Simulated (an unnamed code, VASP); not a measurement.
# C (Diamond): VASP beside the unnamed code

Wanted: the spread between two codes on one cell, functional and k mesh. The structure shown is the end of the unnamed-code relaxation below.

Method: plane waves, with VASP 6.6.1 beside it; PBE, in the unnamed code.

**1. The starting structure**

Symmetry: Imma, No. 74, orthorhombic system. The conventional cell has a = 2.525 Å, b = 2.576 Å, c = 3.564 Å, α = 90.00°, β = 90.00°, γ = 90.00°. C has 4 C at 1.55 to 1.57 Å nearest.

**2. The unnamed code: relaxation, PBE**

The unnamed code runs on its PAW soft_1 files.

This run makes the geometry at which the two programs are then compared.

input.yaml reads:

```yaml
crystal:
  lattice:
    - [0.0179863355, 1.8035445253, 1.7837624601]
    - [1.8035445253, 0.0179863355, 1.7837624601]
    - [1.8215308608, 1.8215308608, 0.0]
  atoms:
    - { symbol: C, position: [0.5000895488, 0.5000895488, 0.4999104512] }
    - { symbol: C, position: [0.7499104512, 0.7499104512, 0.7500895488] }
  conventional_axes: [[0, 0, 1], [1, -1, 0], [1, 1, -1]]
kpoints:
  mp_grid: { grid: [12, 12, 12] }
hamiltonian:
  xc: pbe
  pseudopotentials: { kind: paw, paw: { folder: soft_1 } }
scf:
  occupations: { method: fixed }
output:
  forces: true
  stress: true
  eigenvalues: true
relax:
  adjacent_minimum: "off"
  f_tol: 0.001
  max_steps: 60
  cell: { stress_tol: 0.01, fix: [a, angles] }
```

Launch:

```
> dft run input.yaml --threads 4 --pin off --max-ram 10240MiB --backend cpu --events-out ev --progress --plain --runs-dir out
```

Numbers of over 12 decimals in the logs are rounded to 6 here.

The log of the run:

```text
Engine: dft, x86_64-unknown-linux-gnu
Pseudopotentials: kind: paw
Pseudopotential: C, paw, valence charge 4, recommended cutoff 420 eV (normal), soft_1/C.paw
Functional definition: PBE
  parameter kappa = 0.804
  parameter beta = 0.066725
  exchange = pbe_x(kappa = kappa, mu = beta*pi^2/3)
  correlation = pbe_c(beta = beta)
Crystal: 2 atoms, lattice volume = 11.603 Å³
Basis set: ecut = 420 eV, 245 PW (Γ), exchange–correlation on 36×36×36 points (8 copies of the dense FFT grid, shifted against one another)
Bands: 8, of which v1, the nominal top of the filled ones, is band 4 counted from 1 (3 counted from 0)
Symmetry: 8 space group operations
Space group: Imma (ITA 74), of the structure as read, at distance tolerance 2.3e-5 Å
k-points: 280 of 1728
Non-local potential: C, projectors of the file, l = 0: 2, l = 1: 2, l = 2: 1
PAW form: soft (Blöchl's): semilocal exchange-correlation on the pseudo side does not see the compensation charge
PAW one-centre angular grid: C, 110 points (default); XC on 64 Gauss nodes
Initial density: superposition of atomic densities (chi_scale 0.1, normalization cell)
Initial wavefunctions: pseudopotential atomic-orbital guess
Functional: x = pbe(κ = 0.804, μ = 0.219515), c = pbe(β = 0.066725)
SCF iter   1: F=—  HF=-502.117218 eV  |F-HF|=—  |Δ(HF+E_count)|=         —  Δρ=1.34e-1  dr2=1.47e0  ethr=3.10e-3  ⟨swp⟩=3.9  Hψ=12824  notcnv=0  defer=485
preconditioner: auto → none  [insulator: Δε(μ)=4.434 eV  Ē_g=19.277 eV  n_scr=0 (ndim 8)  ℏωp=30.8 eV  f_vac=0.000  ε∞_Penn≈3.6]
SCF iter   2: F=—  HF=-501.647243 eV  |F-HF|=—  |Δ(HF+E_count)|=   4.70e-1  Δρ=5.39e-2  dr2=2.08e-1  ethr=3.10e-3  ⟨swp⟩=2.8  Hψ=6099  notcnv=0  defer=448
SCF iter   3: F=—  HF=-501.598851 eV  |F-HF|=—  |Δ(HF+E_count)|=   4.84e-2  Δρ=5.83e-3  dr2=1.28e-3  ethr=2.61e-3  ⟨swp⟩=3.0  Hψ=3973  notcnv=0  defer=507
SCF iter   4: F=—  HF=-501.599331 eV  |F-HF|=—  |Δ(HF+E_count)|=   4.80e-4  Δρ=2.52e-4  dr2=2.98e-6  ethr=1.60e-5  ⟨swp⟩=2.9  Hψ=3444  notcnv=0  defer=560
SCF iter   5: F=—  HF=-501.599333 eV  |F-HF|=—  |Δ(HF+E_count)|=   1.89e-6  Δρ=3.61e-5  dr2=3.70e-8  ethr=1.25e-9  ⟨swp⟩=6.9  Hψ=12299  notcnv=0
SCF iter   6: F=-501.599333 eV  HF=-501.599333 eV  |F-HF|=3.13e-10  |Δ(HF+E_count)|=   7.98e-8  Δρ=3.82e-6  dr2=8.04e-10  ethr=4.63e-10  ⟨swp⟩=2.5  Hψ=8966  notcnv=0
SCF 1 converged in 6 iterations: F = -501.599333 eV  dr2 = 8.04e-10
  greatest PAW one-centre occupation: 0.643 electrons in one spin orbital (limit 2), on the C atom at site 1 (counted from 0), in its partial waves of l = 0
relax step   1: F+E_penalty+E_count = -501.59933303 eV  Δ(F+E_penalty+E_count) = +0.000e0 eV  max|allowed force component| = 1.376e-2 eV/Å  Δτ_max = 0.0000 Å  P = -7.580 GPa  Ω = 11.603 Å³  fix = [a, alpha, beta, gamma]  reactions: a -21.315 GPa  (6 SCF iters, dr2 threshold 1.00e-7 eV, accepted)
[...]
relax step   2: F+E_penalty+E_count = -501.59942329 eV  Δ(F+E_penalty+E_count) = -9.025e-5 eV  max|allowed force component| = 8.729e-3 eV/Å  Δτ_max = 0.0001 Å  P = -7.166 GPa  Ω = 11.591 Å³  energy of the carried Pulay correction = +4.380e-5 eV  fix = [a, alpha, beta, gamma]  reactions: a -21.202 GPa  (3 SCF iters, dr2 threshold 2.00e-7 eV, accepted)
[...]
relax step   3: F+E_penalty+E_count = -501.59943854 eV  Δ(F+E_penalty+E_count) = -1.525e-5 eV  max|allowed force component| = 1.555e-4 eV/Å  Δτ_max = 0.0001 Å  P = -7.060 GPa  Ω = 11.588 Å³  energy of the carried Pulay correction = +5.502e-5 eV  fix = [a, alpha, beta, gamma]  reactions: a -21.199 GPa  (2 SCF iters, dr2 threshold 2.00e-7 eV, accepted)
[...]
relax step   4: F+E_penalty+E_count = -501.59943801 eV  Δ(F+E_penalty+E_count) = +5.301e-7 eV  max|allowed force component| = 2.067e-4 eV/Å  Δτ_max = 0.0000 Å  P = -7.064 GPa  Ω = 11.589 Å³  energy of the carried Pulay correction = +5.447e-5 eV  fix = [a, alpha, beta, gamma]  reactions: a -21.198 GPa  (3 SCF iters, dr2 threshold 9.12e-10 eV, accepted)
[...]
relax step   5: F+E_penalty+E_count = -501.59938677 eV  Δ(F+E_penalty+E_count) = +5.124e-5 eV  max|allowed force component| = 2.191e-4 eV/Å  Δτ_max = 0.0000 Å  P = -7.072 GPa  Ω = 11.589 Å³  fix = [a, alpha, beta, gamma]  reactions: a -21.198 GPa  stress off target by 9.29e-3 GPa on what of the cell is left free  SCF on the basis re-selected at this cell (its energy is not comparable with the rows above)  (3 SCF iters)
basis re-selected at this cell: Δ(F+E_penalty+E_count) = +5.124e-5 eV, ΔP = -0.008 GPa vs the last step (what re-selecting the basis moved, of the pressure what is left beyond the Pulay correction that the steps carried, after the strain that the cell walked since its last selection, with what the two solves' SCF thresholds leave and, on support functions, any second-order correction that the steps lacked; it is no m [...]
SCF converged after 3 iterations
Free energy (F): -501.599387 eV
Harris-Foulkes:  -501.599387 eV  (|F-HF|=1.31e-12)
Internal energy: -501.599387 eV  (E = F + TS)
E sigma→0 (E₀):  -501.599387 eV
Fermi energy:    13.073755 eV
--- Per-component energies (eV) ---
  E_band       = 32.918255
  E_kinetic    = 178.337134
  E_local      = -112.070194  (includes V_loc(G=0)·N_el)
  E_nonlocal   = 45.674462
  E_hartree    = 26.778127
  E_xc         = -95.057033
  E_vxc        = -117.369975  (∫ρ·V_xc dr)
  E_paw        = -199.783667  (= ΣΔE_a)
  E_vpaw       = -15.209462  (= ΣTr[D̂ρ^β])
  E_aug_tail   = 0.000042  (compensation charges beyond the density's cutoff)
  E_ewald      = -345.478258
  E_smearing   = -0.000000  (= −TS)
  E_closure    = 0.000000  (closes the sum)
  Σ components = -501.599387   (vs F -501.599387, Δ=0.00e0)
--- Forces (eV/Å), atoms counted from 1 ---
  atom   1  C      0.00000000     0.00000000     0.00021912
  atom   2  C      0.00000000    -0.00000000    -0.00021912
  max |Σ_I F_I| component: 1.73e-17 eV/Å
--- Stress (GPa, compression-positive) ---
      -10.603407     -10.594254      -0.000000
      -10.594254     -10.603407       0.000000
       -0.000000       0.000000      -0.009294
  P = ⅓ Tr σ = -7.0720 GPa (-70.720 kbar)
--- Band table (eV; the first three rows and the last of 280) ---
  k-point 0: bands = ["-8.2394", "12.8944", "12.9173", "13.0738", "18.2662", "18.3778", "18.8334", "25.7575"]
  k-point 1: bands = ["-8.0525", "11.6962", "12.6158", "12.7186", "18.7393", "19.0908", "19.2196", "25.9249"]
  k-point 2: bands = ["-7.4944", "9.1677", "11.9442", "12.0670", "19.6318", "20.0667", "20.2565", "26.4238"]
  k-point 279: bands = ["0.3497", "0.5762", "6.4712", "6.8703", "17.1212", "17.8968", "29.4432", "29.4914"]
--- Relaxed structure (4 steps of the walk, 4 accepted, 1 SCFs on fresh bases) ---
  F+E_penalty+E_count = -501.59938677 eV   max|allowed force component| = 2.191e-4 eV/Å   (the final SCF, on the basis selected at the relaxed cell)
  cell:  # Å, volume = 11.5886 Å³
    - [0.018116, 1.803415, 1.781773]
    - [1.803415, 0.018116, 1.781773]
    - [1.8215308608, 1.8215308608, 0.0]
  atoms:
    - { symbol: C, position: [0.500150, 0.500150, 0.499850] }
    - { symbol: C, position: [0.749850, 0.749850, 0.750150] }
```

Wall time 7 s (4 threads of Intel Xeon at 2.50GHz (Skylake/Cascade Lake), shared host); peak memory 0.34 GiB.

The column dr2 measures how far the density is from self-consistency, as an energy; F and HF (Harris–Foulkes) agree once it is small.

**3. VASP: single point, PBE, pair 1**

The same cell, functional and mesh now go to VASP, with its own data sets.

Lines of VASP's logs that name or quote its potential files are left out.

INCAR reads:

```
SYSTEM = C
PREC = Accurate
ENCUT = 600
EDIFF = 1E-06
NELM = 120
ISMEAR = 0
SIGMA = 0.01
LREAL = .FALSE.
ALGO = Normal
GGA = PE
NBANDS = 10
LORBIT = 11
LWAVE = .FALSE.
LCHARG = .FALSE.
ISIF = 2
LASPH = .TRUE.
GGA_COMPAT = .FALSE.
EFERMI = MIDGAP
KPAR = 2
```

POSCAR reads:

```
C
1.0
    0.0181159127      1.8034149481      1.7817734307
    1.8034149481      0.0181159127      1.7817734307
    1.8215308608      1.8215308608      0.0000000000
C
2
Direct
    0.5001497265      0.5001497265      0.4998502735
    0.7498502735      0.7498502735      0.7501497265
```

KPOINTS reads:

```
Automatic mesh
0
Gamma
12 12 12
0 0 0
```

The projector-augmented-wave data sets are C (PBE family, release 64).

Launch:

```
> mpirun -np 2 vasp_std
```

The log of the run:

```text
[banner, memory and clock lines left out]
running    2 mpi-ranks, on    1 nodes
 distrk:  each k-point on    1 cores,    2 groups
 distr:  one band on    1 cores,    1 groups

 POSCAR found type information on POSCAR C
 POSCAR found :  1 types and       2 ions
 LDA part: xc-table for (Slater+PW92), standard interpolation
 POSCAR, INCAR and KPOINTS ok, starting setup
 FFT: planning ... GRIDC
 FFT: planning ... GRID_SOFT
 FFT: planning ... GRID
 WAVECAR not read
 entering main loop
       N       E                     dE             d eps       ncg     rms          rms(c)
DAV:   1     0.345227737470E+01    0.34523E+01   -0.52785E+03  5730   0.861E+02
DAV:   2    -0.183542136337E+02   -0.21806E+02   -0.21022E+02  7918   0.138E+02
DAV:   3    -0.187729253955E+02   -0.41871E+00   -0.41743E+00  6640   0.155E+01
DAV:   4    -0.187738280804E+02   -0.90268E-03   -0.90263E-03  6136   0.834E-01
DAV:   5    -0.187738292604E+02   -0.11800E-05   -0.11800E-05  6330   0.296E-02    0.538E+00
DAV:   6    -0.183251435285E+02    0.44869E+00   -0.25071E-01  5868   0.374E+00    0.321E+00
DAV:   7    -0.181740956538E+02    0.15105E+00   -0.30519E-01  6174   0.419E+00    0.718E-01
DAV:   8    -0.181757850427E+02   -0.16894E-02   -0.75777E-03  5892   0.700E-01    0.424E-02
DAV:   9    -0.181758206258E+02   -0.35583E-04   -0.64358E-05  6848   0.689E-02    0.231E-02
DAV:  10    -0.181758410073E+02   -0.20382E-04   -0.16054E-05  5900   0.383E-02    0.485E-03
DAV:  11    -0.181758410383E+02   -0.30957E-07   -0.29010E-07  5270   0.536E-03
   1 F= -.18175841E+02 E0= -.18175841E+02  d E =0.000000E+00
```

Hardware: 2 MPI ranks of Intel Xeon Platinum 8259CL at 2.50GHz (Skylake/Cascade Lake), shared host.

OUTCAR, selected parts (step 3):

```text
ion  position               nearest neighbor table
   1  0.500  0.500  0.500-   2 1.55   2 1.55   2 1.57   2 1.57
   2  0.750  0.750  0.750-   1 1.55   1 1.55   1 1.57   1 1.57

  LATTYP: Found a body centered orthorhombic cell.
 ALAT       =     2.5247941088
 B/A-ratio  =     1.0202945415
 C/A-ratio  =     1.4114207765

 Subroutine GETGRP returns: Found  8 space group operations
 (whereof  4 operations were pure point group operations)

The static configuration has the point symmetry C_2v.
 The point group associated with its full space group is D_2h.

 Found    280 irreducible k-points:

   k-points           NKPTS =    280   k-points in BZ     NKDIM =    280   number of bands    NBANDS=     10

   dimension x,y,z NGX =    20 NGY =   20 NGZ =   24
   dimension x,y,z NGXF=    40 NGYF=   40 NGZF=   48

   ENCUT  =  600.0 eV  44.10 Ry    6.64 a.u.   5.06  5.06  5.14*2*pi/ulx,y,z

   NELECT =       8.0000    total number of electrons

 k-points in reciprocal lattice and weights: Automatic mesh
   0.00000000  0.00000000  0.00000000       0.001
   0.08333333  0.00000000  0.00000000       0.002
   0.16666667  0.00000000  0.00000000       0.002
   0.25000000  0.00000000  0.00000000       0.002
   0.33333333  0.00000000  0.00000000       0.002
   0.41666667  0.00000000  0.00000000       0.002
   0.50000000  0.00000000  0.00000000       0.001
   0.08333333  0.08333333  0.00000000       0.001
   0.16666667  0.08333333  0.00000000       0.002
[...]
0.25000000  0.25000000  0.50000000       0.001
  -0.25000000  0.25000000  0.50000000       0.001

 average (electrostatic) potential at core
       1 -45.6952       2 -45.6952

 E-fermi :  11.4252

 k-point     1 :       0.0000    0.0000    0.0000
  band No.  band energies     occupation
      1     -11.7708      2.00000
      2       9.3544      2.00000
      3       9.3758      2.00000
      4       9.5323      2.00000
      5      14.7224      0.00000
      6      14.8341      0.00000
      7      15.2898      0.00000
      8      22.2924      0.00000
      9      28.4556      0.00000
    ...

 k-point     2 :       0.0833    0.0000    0.0000
  band No.  band energies     occupation
      1     -11.5785      2.00000
      2       8.2653      2.00000
      3       9.0196      2.00000
      4       9.1615      2.00000
      5      15.1556      0.00000
      6      15.2967      0.00000
      7      15.8522      0.00000
      8      22.4848      0.00000
      9      28.7828      0.00000
    ...

 k-point     3 :       0.1667    0.0000    0.0000
  band No.  band energies     occupation
      1     -11.0041      2.00000
      2       5.8195      2.00000
      3       8.3011      2.00000
      4       8.4517      2.00000
      5      16.0837      0.00000
      6      16.1881      0.00000
      7      16.7921      0.00000
      8      23.0267      0.00000
      9      29.4464      0.00000
    ...

  Total       -0.7717946     -0.7717946     -0.0050932     -0.7711126      0.0000000      0.0000000
  in kB     -106.7043973   -106.7043973     -0.7041627   -106.6101118      0.0000000      0.0000000
  external PRESSURE =     -71.3709857 kB  Pullay stress =       0.0000000 kB

  energy-cutoff  :      600.00
  volume of cell :       11.59
      direct lattice vectors                 reciprocal lattice vectors
     0.018115913  1.803414948  1.781773431    -0.280065126  0.280065126  0.280619293
     1.803414948  0.018115913  1.781773431     0.280065126 -0.280065126  0.280619293
     1.821530861  1.821530861  0.000000000     0.274494389  0.274494389 -0.280619293

 POSITION                                       TOTAL-FORCE (eV/Angst)
 -----------------------------------------------------------------------------------
      1.82153      1.82153      1.78231        -0.000000     -0.000000      0.005633
      2.73230      2.73230      2.67213         0.000000      0.000000     -0.005633
 -----------------------------------------------------------------------------------
    total drift:                               -0.000000     -0.000000      0.000000

  FREE ENERGIE OF THE ION-ELECTRON SYSTEM (eV)
  ---------------------------------------------------
  free  energy   TOTEN  =       -18.1758410383 eV

  energy  without entropy=      -18.1758410383  energy(sigma->0) =      -18.17584104

 total charge
# of ion       s       p       d       tot
------------------------------------------
    1        0.824   1.726   0.000   2.551
    2        0.824   1.726   0.000   2.551
--------------------------------------------------
tot          1.648   3.453   0.000   5.101

[... 3 further parts left out ...]
```

The run ends at a pressure of -7.14 GPa, with forces up to 0.0056 eV/Å.

**4. Comparison**

Known differences besides the potentials themselves: fixed occupations in the unnamed code, narrow Gaussian smearing in VASP; the cutoff is 420 eV in the unnamed code and 600 eV in VASP; the unnamed code's pressure holds a Pulay correction, VASP's none. Total energies have different zeros and are not compared.

The two programs side by side:

```csv
quantity,unnamed code,VASP,difference
pressure (GPa),-7.07,-7.14,+0.07
gap on the k mesh (eV),3.793,3.786,+0.007
```

The largest component of a force difference here is 5 meV/Å. A gap on the mesh is an upper bound, since the band edges may lie between its points.

**5. The unnamed code: relaxation, PBE**

This run makes the geometry at which the two programs are then compared. The cell compared in this pair holds 11.69 Å³, against 11.59 Å³ for the pair before.

The structure compared here is the end of the unnamed-code relaxation.

input.yaml, the sections that differ from step 2:

```yaml
crystal:
  lattice:
    - [0.0270449855, 1.812344021, 1.7817734307]
    - [1.812344021, 0.0270449855, 1.7817734307]
    - [1.8393890065, 1.8393890065, 0.0]
  atoms:
    - { symbol: C, position: [0.5001497265, 0.5001497265, 0.4998502735] }
    - { symbol: C, position: [0.7498502735, 0.7498502735, 0.7501497265] }
  conventional_axes: [[0, 0, 1], [1, -1, 0], [1, 1, -1]]
# kpoints, hamiltonian, scf, output, relax: as in step 2
```

Launch:

```
> dft run input.yaml --threads 4 --pin off --max-ram 10240MiB --backend cpu --events-out ev --progress --plain --runs-dir out
```

The log of the run:

```text
[...]
Crystal: 2 atoms, lattice volume = 11.702 Å³
Basis set: ecut = 420 eV, 245 PW (Γ), exchange–correlation on 36×36×36 points (8 copies of the dense FFT grid, shifted against one another)
Bands: 8, of which v1, the nominal top of the filled ones, is band 4 counted from 1 (3 counted from 0)
Symmetry: 8 space group operations
[...]
k-points: 280 of 1728
[...]
--- Band table (eV; the first three rows and the last of 280) ---
[...]
--- Relaxed structure (5 steps of the walk, 5 accepted, 2 SCFs on fresh bases) ---
[...]
cell:  # Å, volume = 11.6872 Å³
    - [0.027201, 1.812188, 1.779797]
    - [1.812188, 0.027201, 1.779797]
    - [1.8393890065, 1.8393890065, 1.271582050301287e-19]
  atoms:
    - { symbol: C, position: [0.500184, 0.500184, 0.499816] }
    - { symbol: C, position: [0.749816, 0.749816, 0.750184] }
[key lines of the parts left out:]
SCF converged after 4 iterations
Free energy (F): -501.580927 eV
Fermi energy:    12.970619 eV
P = ⅓ Tr σ = -10.2626 GPa (-102.626 kbar)
```

Wall time 10 s (4 threads of Intel Xeon at 2.50GHz (Skylake/Cascade Lake), shared host); peak memory 0.34 GiB.

**6. VASP: single point, PBE, pair 2**

The same cell, functional and mesh now go to VASP, with its own data sets.

INCAR is that of step 3.

POSCAR reads:

```
C
1.0
    0.0272009632      1.8121880433      1.7797966180
    1.8121880433      0.0272009632      1.7797966180
    1.8393890065      1.8393890065      0.0000000000
C
2
Direct
    0.5001843687      0.5001843687      0.4998156313
    0.7498156313      0.7498156313      0.7501843687
```

KPOINTS is that of step 3.

Launch:

```
> mpirun -np 2 vasp_std
```

The log of the run:

```text
[... set-up lines as in an earlier step ...]
 entering main loop
       N       E                     dE             d eps       ncg     rms          rms(c)
DAV:   1     0.368024407594E+01    0.36802E+01   -0.52701E+03  5808   0.862E+02
DAV:   2    -0.182747004521E+02   -0.21955E+02   -0.20984E+02  7748   0.137E+02
DAV:   3    -0.187400718968E+02   -0.46537E+00   -0.46403E+00  6630   0.160E+01
DAV:   4    -0.187411462166E+02   -0.10743E-02   -0.10743E-02  6128   0.870E-01
[...]
DAV:   9    -0.181576264638E+02   -0.35597E-04   -0.64494E-05  6890   0.693E-02    0.231E-02
DAV:  10    -0.181576469340E+02   -0.20470E-04   -0.16055E-05  5926   0.381E-02    0.480E-03
DAV:  11    -0.181576469956E+02   -0.61557E-07   -0.36093E-07  5694   0.597E-03
   1 F= -.18157647E+02 E0= -.18157647E+02  d E =0.000000E+00
```

(Continued in part 2 of 2.)

[Lines on the potential files, build, host, timing and source positions are cut from VASP's logs without a mark.]

[Logs are printed without paths, hosts, clocks, repeated set-up lines and the standing remarks that a program may print on its own settings, such as how far it seeks lower states.]

[Hosts, paths, dates, database ids (printed as entryN), source tags and the programs' standing remarks are cut or masked in the printed files.]

[VASP runs that did not converge can be left out without a line of their own.]
